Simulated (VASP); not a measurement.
# NbCr2 (Fd-3m) in VASP: further runs

The runs below take NbCr2 through single point, with r2SCAN.

Everything below comes from runs of VASP 6.6.1. Logs are shortened: lines on timing, memory, paths and dates and some standing lists are left out, and cuts for length are marked.

### 1 The cell of the first run

The structure is cubic, space group Fd-3m (No. 227). Conventional cell: a = 7.049 Å, b = 7.049 Å, c = 7.049 Å, α = 90.00°, β = 90.00°, γ = 90.00°. Within 3.8 Å of Nb (site symmetry -43m) lie 12 Cr at 2.92 Å and 4 Nb at 3.05 Å. Within 3.3 Å of Cr (site symmetry -3m) lie 6 Cr at 2.49 Å and 6 Nb at 2.92 Å.

### 2 Single point, r2SCAN (14.60 Å³/atom)

Input file POSCAR:

```
NbCr2
1.0
    0.0000000000      3.5247054508      3.5247054508
    3.5247054508      0.0000000000      3.5247054508
    3.5247054508      3.5247054508      0.0000000000
Nb Cr
2 4
Direct
    0.5000000000      0.5000000000      0.5000000000
    0.7500000000      0.7500000000      0.7500000000
    0.1250000000      0.1250000000      0.1250000000
    0.6250000000      0.1250000000      0.1250000000
    0.1250000000      0.1250000000      0.6250000000
    0.1250000000      0.6250000000      0.1250000000
```

Input file INCAR.step1:

```
PREC = Accurate ; ENCUT = 520
ISMEAR = 0 ; SIGMA = 0.1
LREAL = F ; LASPH = T
NELM = 60 ; NBANDS = 46
GGA = PE ; ALGO = Normal
EDIFF = 1E-4 ; LWAVE = T
LCHARG = F
```

Input file INCAR.step2:

```
PREC = Accurate ; ENCUT = 520
EDIFF = 1E-6 ; ISMEAR = 0
SIGMA = 0.1 ; LREAL = F
LASPH = T ; NELM = 60
ALGO = Normal ; ISIF = 2
LWAVE = F ; LCHARG = F
METAGGA = R2SCAN ; LMIXTAU = T
NBANDS = 46 ; ISTART = 1
```

Input file KPOINTS:

```
Automatic mesh
0
Gamma
  10 10 10
```

Potentials or basis: VASP PAW PBE potentials, release 64 (Nb_sv, Cr_pv).

On the command line:

```sh
cat potpaw_PBE.64/Nb_sv/POTCAR potpaw_PBE.64/Cr_pv/POTCAR > POTCAR
cp INCAR.step1 INCAR
mpirun -np 1 vasp_std > vasp.out
cp INCAR.step2 INCAR
mpirun -np 1 vasp_std > vasp.out
```

OUTCAR:

```text
PREC = Accurate
   ENCUT = 520
   EDIFF = 1E-6
   ISMEAR = 0
   LREAL = F
   LASPH = T
   NELM = 60
   ISIF = 2
   METAGGA = R2SCAN
   ISTART = 1

 ion  position               nearest neighbor table
   1  0.500  0.500  0.500-   3 2.92   5 2.92   6 2.92   3 2.92   4 2.92   5 2.92   3 2.92   4 2.92
                             6 2.92   4 2.92   5 2.92   6 2.92
   2  0.750  0.750  0.750-   3 2.92   4 2.92   6 2.92   3 2.92   4 2.92   5 2.92   3 2.92   5 2.92
                             6 2.92   4 2.92   5 2.92   6 2.92
   3  0.125  0.125  0.125-   4 2.49   5 2.49   6 2.49   5 2.49   6 2.49   4 2.49   1 2.92   2 2.92
                             1 2.92   2 2.92   1 2.92   2 2.92
   4  0.625  0.125  0.125-   3 2.49   5 2.49   6 2.49   3 2.49   5 2.49   6 2.49   2 2.92   1 2.92
                             2 2.92   1 2.92   1 2.92   2 2.92
   5  0.125  0.125  0.625-   3 2.49   3 2.49   4 2.49   6 2.49   6 2.49   4 2.49   1 2.92   2 2.92
                             1 2.92   2 2.92   1 2.92   2 2.92
   6  0.125  0.625  0.125-   3 2.49   5 2.49   3 2.49   4 2.49   5 2.49   4 2.49   1 2.92   2 2.92
                             1 2.92   2 2.92   1 2.92   2 2.92

  LATTYP: Found a face centered cubic cell.
 ALAT       =     7.0494109016

  Lattice vectors:

 A1 = (   0.0000000000,   3.5247054508,   3.5247054508)
 A2 = (   3.5247054508,   0.0000000000,   3.5247054508)
 A3 = (   3.5247054508,   3.5247054508,   0.0000000000)

Analysis of symmetry for initial positions (statically):
=====================================================================
 Subroutine PRICEL returns:
 Original cell was already a primitive cell.

 Routine SETGRP: Setting up the symmetry group for a
 face centered cubic supercell.

 Subroutine GETGRP returns: Found 48 space group operations
 (whereof 24 operations were pure point group operations)
 out of a pool of 48 trial point group operations.

The static configuration has the point symmetry T_d .
 The point group associated with its full space group is O_h .

Analysis of symmetry for dynamics (positions and initial velocities):
=====================================================================
 Subroutine PRICEL returns:
 Original cell was already a primitive cell.

 Routine SETGRP: Setting up the symmetry group for a
 face centered cubic supercell.

 Subroutine GETGRP returns: Found 48 space group operations
 (whereof 24 operations were pure point group operations)
 out of a pool of 48 trial point group operations.

The dynamic configuration has the point symmetry T_d .
 The point group associated with its full space group is O_h .

 Subroutine INISYM returns: Found 48 space group operations
 (whereof 24 operations are pure point group operations),
 and found     1 'primitive' translations

[... 109 lines left out ...]
   ISYM   =      2    0-nonsym 1-usesym 2-fastsym
   POTIM  = 0.5000    time-step for ionic-motion
   TEBEG  =    0.0;   TEEND  =   0.0 temperature during run
   PSTRESS=    0.0 pullay stress
   NELECT =      74.0000    total number of electrons
   NUPDOWN=      -1.0000    fix difference up-down
   EMIN   =  10.00;   EMAX   =-10.00  energy-range for DOS
   EFERMI =   0.00;   METHOD = LEGACY
   ISMEAR =     0;   SIGMA  =   0.10  broadening in eV -4-tet -1-fermi 0-gaus
   EFERMI_NEDOS =   21; number of points for ismear=-14 and -15
   IALGO  =     38    algorithm
   IMIX   =      4    mixing-type and parameters
     AMIX     =   0.40;   BMIX     =  1.00
     AMIX_MAG =   1.60;   BMIX_MAG =  1.00
  volume/ion in A,a.u.               =      14.60        98.50
  Fermi-wavevector in a.u.,A,eV,Ry     =   1.547697  2.924723 32.590928  2.395366
  Thomas-Fermi vector in A             =   2.652753
   LORBIT       =      0    0 simple, 1 ext, 2 COOP (PROOUT), +10 PAW based schemes
   METAGGA = R2SCAN    functional components
   LHFCALC =     F    Hartree Fock is set to
   AEXX    =    0.0000 exact exchange contribution
   IVDW    =     0    specifies the selected vdW correction
   LEPSILON=     F    determine dielectric tensor
   LRPA    =     F    only Hartree local field effects (RPA)
 non-spin polarized calculation
 Gauss-broadening in eV      SIGMA  =   0.10
  energy-cutoff  :      520.00
  volume of cell :       87.58
 maximum number of plane-waves:      2397
 NGX is ok and might be reduce to    40
   NGX = 19   NGY = 19   NGZ = 19

 number of electron      73.9999969 magnetization

 Free energy of the ion-electron system (eV)
  ---------------------------------------------------
  ext. energy  EPLUGINS =         0.00000000
  ---------------------------------------------------
  free energy    TOTEN  =      -108.90123637 eV

  energy without entropy =     -108.87049553  energy(sigma->0) =     -108.88586595

 E-fermi :  10.2879     XC(G=0): -14.0172

 val. band max:       10.2791801037   @ k =   0.4000   0.3000   0.1000
 cond. band min:      10.3127221386   @ k =  -0.2000   0.2000   0.0000
 fundamental gap:      0.0335420349
 Fermi energy:        10.2879061225

 k-point     1 :       0.0000    0.0000    0.0000
  band No.  band energies     occupation
      1     -46.5094      2.00000
      2     -46.4049      2.00000
      3     -35.0026      2.00000
      4     -34.5953      2.00000
      5     -34.5953      2.00000
      6     -34.5953      2.00000
[... 1165 lines left out ...]
     45      11.8614      0.00000
     46      11.8748      0.00000

 [... further k-points ...]

------------------------ aborting loop because EDIFF is reached ----------------------------------------

  FORCE on cell =-STRESS in cart. coord.  units (eV):
  Direction    XX          YY          ZZ          XY          YZ          ZX
  --------------------------------------------------------------------------------------
  -------------------------------------------------------------------------------------
  Total       -6.7717609     -6.7717609     -6.7717609      0.0000000      0.0000000      0.0000000
  in kB     -123.8835706   -123.8835706   -123.8835706      0.0000000      0.0000000      0.0000000
  external PRESSURE =    -123.8835706 kB  Pullay stress =       0.0000000 kB

 VOLUME and BASIS-vectors are now :
 -----------------------------------------------------------------------------
  energy-cutoff  :      520.00
  volume of cell :       87.58
      direct lattice vectors                 reciprocal lattice vectors
     0.000000000  3.524705451  3.524705451    -0.141855825  0.141855825  0.141855825
     3.524705451  0.000000000  3.524705451     0.141855825 -0.141855825  0.141855825
     3.524705451  3.524705451  0.000000000     0.141855825  0.141855825 -0.141855825

 POSITION                                       TOTAL-FORCE (eV/Angst)
 -----------------------------------------------------------------------------------
      3.52471      3.52471      3.52471         0.000000      0.000000      0.000000
      5.28706      5.28706      5.28706        -0.000000     -0.000000     -0.000000
      0.88118      0.88118      0.88118         0.000000      0.000000     -0.000000
      0.88118      2.64353      2.64353         0.000000      0.000000     -0.000000
      2.64353      2.64353      0.88118         0.000000      0.000000     -0.000000
      2.64353      0.88118      2.64353         0.000000      0.000000     -0.000000
 -----------------------------------------------------------------------------------
    total drift:                                0.000000     -0.000000      0.000000

  FREE ENERGIE OF THE ION-ELECTRON SYSTEM (eV)
  ---------------------------------------------------
  free  energy   TOTEN  =      -108.9012363715 eV

  energy  without entropy=     -108.8704955291  energy(sigma->0) =     -108.88586595
```

Run time: 14 min. Hardware: 1 thread of Intel Xeon Platinum 8488C (Sapphire Rapids), shared host; peak memory 0.34 GiB.

Results:

- Free energy: -108.9012 eV
- Pressure: -12.4 GPa
- Band gap on the k mesh: zero (bands 37 and 38 overlap by 1.24 eV)

Caveat: the cell stands under tension; the PAW data sets were made with another functional, which shifts forces and pressure a little; the run has no spin polarisation.

### 3 Single point, r2SCAN (15.15 Å³/atom)

This run uses another cell than the first one, of 15.15 Å³/atom.

POSCAR: that of step 2 with these lines changed.

```diff
@@ -2,5 +2,5 @@
 1.0
-    0.0000000000      3.5247054508      3.5247054508
-    3.5247054508      0.0000000000      3.5247054508
-    3.5247054508      3.5247054508      0.0000000000
+    0.0000000000      3.5684950892      3.5684950892
+    3.5684950892      0.0000000000      3.5684950892
+    3.5684950892      3.5684950892      0.0000000000
 Nb Cr
```

Input file INCAR.step1:

```
PREC = Accurate
ENCUT = 520
ISMEAR = 0
SIGMA = 0.1
LREAL = False
LASPH = True
NELM = 100
NBANDS = 46
GGA = PE
ALGO = Normal
EDIFF = 1E-4
LWAVE = True
LCHARG = False
```

Input file INCAR.step2:

```
PREC = Accurate
ENCUT = 520
EDIFF = 1E-6
ISMEAR = 0
SIGMA = 0.1
LREAL = False
LASPH = True
NELM = 100
ALGO = Normal
ISIF = 2
LWAVE = False
LCHARG = True
METAGGA = R2SCAN
LMIXTAU = True
LELF = True
LVHAR = True
NBANDS = 46
ISTART = 1
```

Input file KPOINTS:

```
regular mesh
0
Gamma
  10 10 10
```

Potentials or basis: VASP PAW PBE potentials, release 64 (Nb_sv, Cr_pv).

On the command line:

```sh
cat potpaw_PBE.64/Nb_sv/POTCAR potpaw_PBE.64/Cr_pv/POTCAR > POTCAR
cp INCAR.step1 INCAR
mpirun -np 1 vasp_std > vasp.out
cp INCAR.step2 INCAR
mpirun -np 1 vasp_std > vasp.out
```

It took 10 min on 1 thread of Intel Xeon Platinum 8488C (Sapphire Rapids), shared host; peak memory 0.36 GiB.

Results (log left out):

```yaml
Free_energy: -108.5765 eV
Pressure: -19.0 GPa
Band_gap_on_the_k_mesh: zero (bands 37 and 38 overlap by 1.19 eV)
```

Levels at points of the mesh, in eV from the Fermi level:
| k point | band 33 | band 34 | band 35 | band 36 | band 37 | band 38 | band 39 | band 40 | band 41 | band 42 |
| --- | --- | --- | --- | --- | --- | --- | --- | --- | --- | --- |
| (0.00, 0.00, 0.00) | -0.81 | -0.81 | -0.81 | 0.20 | 0.20 | 0.20 | 0.66 | 0.66 | 0.97 | 0.97 |
| (0.50, 0.00, 0.00) | -1.50 | -1.14 | -0.93 | -0.93 | 0.55 | 0.55 | 0.61 | 0.61 | 0.76 | 0.76 |
| (0.50, 0.50, 0.00) | -1.49 | -1.49 | -1.27 | -1.27 | -0.61 | -0.61 | 0.71 | 0.71 | 0.94 | 0.94 |

Caveat: the cell stands under tension; the PAW data sets were made with another functional, which shifts forces and pressure a little; the run has no spin polarisation. Spin polarisation is off, so any magnetic state and its effect on volume and gap are missing.

The gap in the log of VASP goes by the Fermi energy; the results here count the filled bands.